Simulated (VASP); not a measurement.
# AlIr (Pm-3m) in VASP: relaxation of the atoms with PBEsol

Aim: the relaxation of the atoms of AlIr with PBEsol.

Program: VASP 6.6.1. These are calculated values, not measurements. Logs are shortened: lines on timing, memory, paths and dates and some standing lists are left out, and cuts for length are marked.

## (1) The cell of the first run

The structure is cubic, space group Pm-3m (No. 221). Conventional cell: a = 2.837 Å, b = 2.837 Å, c = 2.837 Å, α = 90.00°, β = 90.00°, γ = 90.00°. Within 3.2 Å of Al (site symmetry m-3m) lie 8 Ir at 2.46 Å and 6 Al at 2.84 Å. Ir (site symmetry m-3m) has 8 Al at 2.46 Å and 6 Ir at 2.84 Å within 3.2 Å.

## (2) Relaxation of the atoms, PBEsol

INCAR reads:

```
PREC     = Accurate       # precision mode
ENCUT    = 520            # plane-wave cutoff, eV
EDIFF    = 1E-7           # SCF threshold, eV
ISMEAR   = -1             # smearing method
SIGMA    = 0.05           # smearing width, eV
LREAL    = False          # projectors in reciprocal space
LASPH    = True           # aspherical terms in the spheres
NELM     = 60             # most SCF steps
ALGO     = Normal         # electronic algorithm
ISIF     = 2              # what is computed and relaxed
LWAVE    = False          # write WAVECAR
LCHARG   = False          # write CHGCAR
GGA      = PS             # functional
IBRION   = 2              # ionic algorithm
NSW      = 50             # ionic steps
EDIFFG   = -0.01          # ionic threshold
```

KPOINTS reads:

```
Automatic mesh
0
Gamma
  18 18 18
```

POSCAR reads:

```
AlIr
1.0
    2.8366466939      0.0000000000      0.0000000000
    0.0000000000      2.8366466939      0.0000000000
    0.0000000000      0.0000000000      2.8366466939
Al Ir
1 1
Direct
    0.0000000000      0.0000000000      0.0000000000
    0.5000000000      0.5000000000      0.5000000000
```

Potentials or basis: VASP PAW PBE potentials, release 64 (Al, Ir).

Started as:

```bash
$ cat potpaw_PBE.64/Al/POTCAR potpaw_PBE.64/Ir/POTCAR > POTCAR
$ mpirun -np 1 vasp_std > vasp.out
```

OUTCAR:

```text
PREC = Accurate
   ENCUT = 520
   EDIFF = 1E-7
   ISMEAR = -1
   LREAL = False
   LASPH = True
   NELM = 60
   ISIF = 2
   GGA = PS
   IBRION = 2
   NSW = 50
   EDIFFG = -0.01

 ion  position               nearest neighbor table
   1  0.000  0.000  0.000-   2 2.46   2 2.46   2 2.46   2 2.46   2 2.46   2 2.46   2 2.46   2 2.46

   2  0.500  0.500  0.500-   1 2.46   1 2.46   1 2.46   1 2.46   1 2.46   1 2.46   1 2.46   1 2.46

  LATTYP: Found a simple cubic cell.
 ALAT       =     2.8366466939

  Lattice vectors:

 A1 = (   2.8366466939,   0.0000000000,   0.0000000000)
 A2 = (   0.0000000000,   2.8366466939,   0.0000000000)
 A3 = (   0.0000000000,   0.0000000000,   2.8366466939)

Analysis of symmetry for initial positions (statically):
=====================================================================
 Subroutine PRICEL returns:
 Original cell was already a primitive cell.

 Routine SETGRP: Setting up the symmetry group for a
 simple cubic supercell.

 Subroutine GETGRP returns: Found 48 space group operations
 (whereof 48 operations were pure point group operations)
 out of a pool of 48 trial point group operations.

The static configuration has the point symmetry O_h .

Analysis of symmetry for dynamics (positions and initial velocities):
=====================================================================
 Subroutine PRICEL returns:
 Original cell was already a primitive cell.

 Routine SETGRP: Setting up the symmetry group for a
 simple cubic supercell.

 Subroutine GETGRP returns: Found 48 space group operations
 (whereof 48 operations were pure point group operations)
 out of a pool of 48 trial point group operations.

The dynamic configuration has the point symmetry O_h .

 Subroutine INISYM returns: Found 48 space group operations
 (whereof 48 operations are pure point group operations),
 and found     1 'primitive' translations

----------------------------------------------------------------------------------------

                                     Primitive cell

  volume of cell :      22.8253

  direct lattice vectors                    reciprocal lattice vectors
     2.836646694  0.000000000  0.000000000     0.352528922  0.000000000  0.000000000
     0.000000000  2.836646694  0.000000000     0.000000000  0.352528922  0.000000000
     0.000000000  0.000000000  2.836646694     0.000000000  0.000000000  0.352528922

  length of vectors
     2.836646694  2.836646694  2.836646694     0.352528922  0.352528922  0.352528922

  position of ions in fractional coordinates (direct lattice)
     0.000000000  0.000000000  0.000000000
     0.500000000  0.500000000  0.500000000

  ion indices of the primitive-cell ions
   primitive index   ion index
                 1           1
                 2           2

----------------------------------------------------------------------------------------

 KPOINTS: Automatic mesh

Automatic generation of k-mesh.
 Grid dimensions read from file:
 generate k-points for:   18   18   18

 Generating k-lattice:

  Cartesian coordinates                     Fractional coordinates (reciprocal lattice)
     0.019584940  0.000000000  0.000000000     0.055555556  0.000000000  0.000000000
     0.000000000  0.019584940  0.000000000     0.000000000  0.055555556  0.000000000
     0.000000000  0.000000000  0.019584940     0.000000000  0.000000000  0.055555556

  Length of vectors
     0.019584940  0.019584940  0.019584940

  Shift w.r.t. Gamma in fractional coordinates (k-lattice)
     0.000000000  0.000000000  0.000000000

 Subroutine IBZKPT returns following result:
 ===========================================

 Found    220 irreducible k-points:

 Following reciprocal coordinates:
            Coordinates               Weight
  0.000000  0.000000  0.000000      1.000000
  0.055556  0.000000  0.000000      6.000000
  0.111111  0.000000  0.000000      6.000000
  0.166667  0.000000  0.000000      6.000000
  0.222222  0.000000  0.000000      6.000000
  0.277778  0.000000  0.000000      6.000000
[... 16 lines left out ...]
  0.277778  0.111111  0.000000     24.000000
  0.333333  0.111111  0.000000     24.000000
 [... further k-points ...]
   k-points           NKPTS =    220   k-points in BZ     NKDIM =    220   number of bands    NBANDS=     10
   number of dos      NEDOS =    301   number of ions     NIONS =      2
   total plane-waves  NPLWV =  13824
   dimension x,y,z NGX =    24 NGY =   24 NGZ =   24
   dimension x,y,z NGXF=    48 NGYF=   48 NGZF=   48
   ions per type =               1   1
   NGX,Y,Z   is equivalent  to a cutoff of  14.07, 14.07, 14.07 a.u.
   NGXF,Y,Z  is equivalent  to a cutoff of  28.13, 28.13, 28.13 a.u.
 SYSTEM =  unknown system
   PREC   = accura    normal or accurate (medium, high low for compatibility)
   ISTART =      0    job   : 0-new  1-cont  2-samecut
   ICHARG =      2    charge: 1-file 2-atom 10-const
   ISPIN  =      1    spin polarized calculation?
   LNONCOLLINEAR =      F non collinear calculations
   LSORBIT =      F    spin-orbit coupling
   LASPH  =      T    aspherical Exc in radial PAW
   ENCUT  =  520.0 eV  38.22 Ry    6.18 a.u.   5.27  5.27  5.27*2*pi/ulx,y,z
   NELM   =     60;   NELMIN=  2; NELMDL= -5     # of ELM steps
   EDIFF  = 0.1E-06   stopping-criterion for ELM
   LREAL  =      F    real-space projection
   EDIFFG = -.1E-01   stopping-criterion for IOM
   NSW    =     50    number of steps for IOM
   IBRION =      2    ionic relax: 0-MD 1-quasi-New 2-CG
   NFREE  =      1    steps in history (QN), initial steepest desc. (CG)
   ISIF   =      2    stress and relaxation
   ISYM   =      2    0-nonsym 1-usesym 2-fastsym
   POTIM  = 0.5000    time-step for ionic-motion
   TEBEG  =    0.0;   TEEND  =   0.0 temperature during run
   PSTRESS=    0.0 pullay stress
   NELECT =      12.0000    total number of electrons
   NUPDOWN=      -1.0000    fix difference up-down
   EMIN   =  10.00;   EMAX   =-10.00  energy-range for DOS
   EFERMI =   0.00;   METHOD = LEGACY
   ISMEAR =    -1;   SIGMA  =   0.05  broadening in eV -4-tet -1-fermi 0-gaus
   EFERMI_NEDOS =   21; number of points for ismear=-14 and -15
   IALGO  =     38    algorithm
   IMIX   =      4    mixing-type and parameters
     AMIX     =   0.40;   BMIX     =  1.00
     AMIX_MAG =   1.60;   BMIX_MAG =  1.00
  volume/ion in A,a.u.               =      11.41        77.02
  Fermi-wavevector in a.u.,A,eV,Ry     =   1.321285  2.496868 23.752988  1.745795
  Thomas-Fermi vector in A             =   2.451050
   LORBIT       =      0    0 simple, 1 ext, 2 COOP (PROOUT), +10 PAW based schemes
   GGA     = PS    functional components
   LHFCALC =     F    Hartree Fock is set to
   AEXX    =    0.0000 exact exchange contribution
   IVDW    =     0    specifies the selected vdW correction
   LEPSILON=     F    determine dielectric tensor
   LRPA    =     F    only Hartree local field effects (RPA)
 conjugate gradient relaxation of ions
 non-spin polarized calculation
  energy-cutoff  :      520.00
  volume of cell :       22.83
 maximum number of plane-waves:       632
 NGX is ok and might be reduce to    24
   NGX = 11   NGY = 11   NGZ = 11

 number of electron      11.9999999 magnetization

 Free energy of the ion-electron system (eV)
  ---------------------------------------------------
  ext. energy  EPLUGINS =         0.00000000
  ---------------------------------------------------
  free energy    TOTEN  =       -15.19961158 eV

  energy without entropy =      -15.19681286  energy(sigma->0) =      -15.19821222

 E-fermi :  13.5441     XC(G=0): -13.5763

 val. band max:       13.5439804942   @ k =   0.5000   0.3889   0.0000
 cond. band min:      13.5502272284   @ k =   0.4444   0.4444   0.3889
 fundamental gap:      0.0062467342
 Fermi energy:        13.5440585074

 k-point     1 :       0.0000    0.0000    0.0000
  band No.  band energies     occupation
      1      -0.5182      2.00000
      2       6.0507      2.00000
      3       6.0507      2.00000
      4      11.2772      2.00000
      5      11.2772      2.00000
      6      11.2772      2.00000
      7      18.0811      0.00000
      8      18.0811      0.00000
      9      18.0811      0.00000
     10      23.9152      0.00000

 k-point     2 :       0.0556    0.0000    0.0000
  band No.  band energies     occupation
      1      -0.4457      2.00000
      2       6.0766      2.00000
      3       6.0895      2.00000
      4      11.1693      2.00000
      5      11.1693      2.00000
      6      11.2882      2.00000
      7      17.7513      0.00000
      8      18.2335      0.00000
      9      18.2335      0.00000
     10      23.6791      0.00000

 k-point     3 :       0.1111    0.0000    0.0000
  band No.  band energies     occupation
      1      -0.2313      2.00000
      2       6.1521      2.00000
      3       6.1957      2.00000
      4      10.8804      2.00000
      5      10.8804      2.00000
      6      11.3199      2.00000
      7      16.9600      0.00000
      8      18.6547      0.00000
      9      18.6547      0.00000
     10      23.0613      0.00000

 k-point     4 :       0.1667    0.0000    0.0000
  band No.  band energies     occupation
      1       0.1161      2.00000
      2       6.2714      2.00000
      3       6.3372      2.00000
      4      10.4863      2.00000
      5      10.4863      2.00000
      6      11.3691      2.00000
      7      16.0210      0.00000
      8      19.2661      0.00000
      9      19.2661      0.00000
     10      22.2394      0.00000

 k-point     5 :       0.2222    0.0000    0.0000
  band No.  band energies     occupation
      1       0.5819      2.00000
      2       6.4242      2.00000
      3       6.4565      2.00000
      4      10.0610      2.00000
      5      10.0610      2.00000
      6      11.4304      2.00000
      7      15.1459      0.00000
      8      19.9888      0.00000
      9      19.9888      0.00000
     10      21.3620      0.00000

 k-point     6 :       0.2778    0.0000    0.0000
  band No.  band energies     occupation
      1       1.1460      2.00000
      2       6.4736      2.00000
      3       6.5957      2.00000
      4       9.6591      2.00000
      5       9.6591      2.00000
      6      11.4967      2.00000
      7      14.4697      0.00000
      8      20.5294      0.00000
      9      20.7609      0.00000
     10      20.7609      0.00000
[... 183 lines left out ...]
 k-point    21 :       0.1667    0.1111    0.0000
  band No.  band energies     occupation
      1       0.3958      2.00000
      2       6.3730      2.00000
      3       6.4952      2.00000
      4      10.0235      2.00000
      5      10.5142      2.00000
      6      11.0101      2.00000
      7      16.4901      0.00000
      8      18.0614      0.00000
      9      19.8469      0.00000
     10      22.5441      0.00000

 k-point    22 :       0.2222    0.1111    0.0000
  band No.  band energies     occupation
      1       0.8555      2.00000
      2       6.4867      2.00000
      3       6.6506      2.00000
      4       9.6070      2.00000
      5      10.1021      2.00000
      6      11.0667      2.00000
      7      15.5798      0.00000
      8      18.6634      0.00000
      9      20.5806      0.00000
     10      21.8446      0.00000

 k-point    23 :       0.2778    0.1111    0.0000
  band No.  band energies     occupation
      1       1.4118      2.00000
      2       6.5073      2.00000
      3       6.7877      2.00000
      4       9.2809      2.00000
      5       9.7062      2.00000
      6      11.1339      2.00000
      7      14.8288      0.00000
      8      19.2479      0.00000
      9      21.1843      0.00000
     10      21.3690      0.00000

 k-point    24 :       0.3333    0.1111    0.0000
  band No.  band energies     occupation
      1       2.0389      2.00000
      2       6.3028      2.00000
      3       6.9411      2.00000
      4       9.0844      2.00000
      5       9.3675      2.00000
      6      11.1996      2.00000
      7      14.3122      0.00000
      8      19.6282      0.00000
      9      20.8044      0.00000
     10      22.1640      0.00000

 [... further k-points ...]

------------------------ aborting loop because EDIFF is reached ----------------------------------------

  FORCE on cell =-STRESS in cart. coord.  units (eV):
  Direction    XX          YY          ZZ          XY          YZ          ZX
  --------------------------------------------------------------------------------------
  -------------------------------------------------------------------------------------
  Total        8.0617463      8.0617463      8.0617463     -0.0000000     -0.0000000      0.0000000
  in kB      565.8795040    565.8795040    565.8795040     -0.0000000     -0.0000000      0.0000000
  external PRESSURE =     565.8795040 kB  Pullay stress =       0.0000000 kB

 VOLUME and BASIS-vectors are now :
 -----------------------------------------------------------------------------
  energy-cutoff  :      520.00
  volume of cell :       22.83
      direct lattice vectors                 reciprocal lattice vectors
     2.836646694  0.000000000  0.000000000     0.352528922  0.000000000  0.000000000
     0.000000000  2.836646694  0.000000000     0.000000000  0.352528922  0.000000000
     0.000000000  0.000000000  2.836646694     0.000000000  0.000000000  0.352528922

 POSITION                                       TOTAL-FORCE (eV/Angst)
 -----------------------------------------------------------------------------------
      0.00000      0.00000      0.00000         0.000000      0.000000      0.000000
      1.41832      1.41832      1.41832         0.000000      0.000000      0.000000
 -----------------------------------------------------------------------------------
    total drift:                                0.000000     -0.000000     -0.000000

  FREE ENERGIE OF THE ION-ELECTRON SYSTEM (eV)
  ---------------------------------------------------
  free  energy   TOTEN  =       -15.1996115848 eV

  energy  without entropy=      -15.1968128568  energy(sigma->0) =      -15.19821222

 reached required accuracy - stopping structural energy minimisation
```

It took 23 s on 1 thread of Intel Xeon Platinum 8259CL at 2.50GHz (Skylake/Cascade Lake), shared host; peak memory 0.19 GiB.

Results:

| Property | Result |
| --- | --- |
| Free energy | -15.1996 eV |
| Pressure after relaxing | 56.6 GPa |
| Band gap on the k mesh | zero (bands 6 and 7 overlap by 1.93 eV) |

Final structure:
```
Al Ir
1.0
     2.83665    0.00000    0.00000
     0.00000    2.83665    0.00000
     0.00000    0.00000    2.83665
Al Ir
1 1
Direct
  0.00000 0.00000 0.00000
  0.50000 0.50000 0.50000
```

Levels at points of the mesh, in eV from the Fermi level:
```csv
k point,band 2,band 3,band 4,band 5,band 6,band 7,band 8,band 9,band 10
"(0.00, 0.00, 0.00)",-7.49,-7.49,-2.27,-2.27,-2.27,4.54,4.54,4.54,10.37
"(0.50, 0.00, 0.00)",-8.22,-6.50,-4.70,-4.70,-1.88,0.40,5.24,9.47,9.47
"(0.50, 0.50, 0.00)",-7.16,-4.22,-4.22,-3.97,-3.97,-0.27,2.80,6.64,9.91
"(0.50, 0.50, 0.50)",-8.39,-8.39,-0.12,-0.12,1.57,1.80,1.80,1.80,8.12
```

Caveat: the relaxation stopped at its first step, so nothing moved; the PAW data sets were made with another functional, which shifts forces and pressure a little; spin-orbit coupling is left out, which moves the levels of the heavy elements.
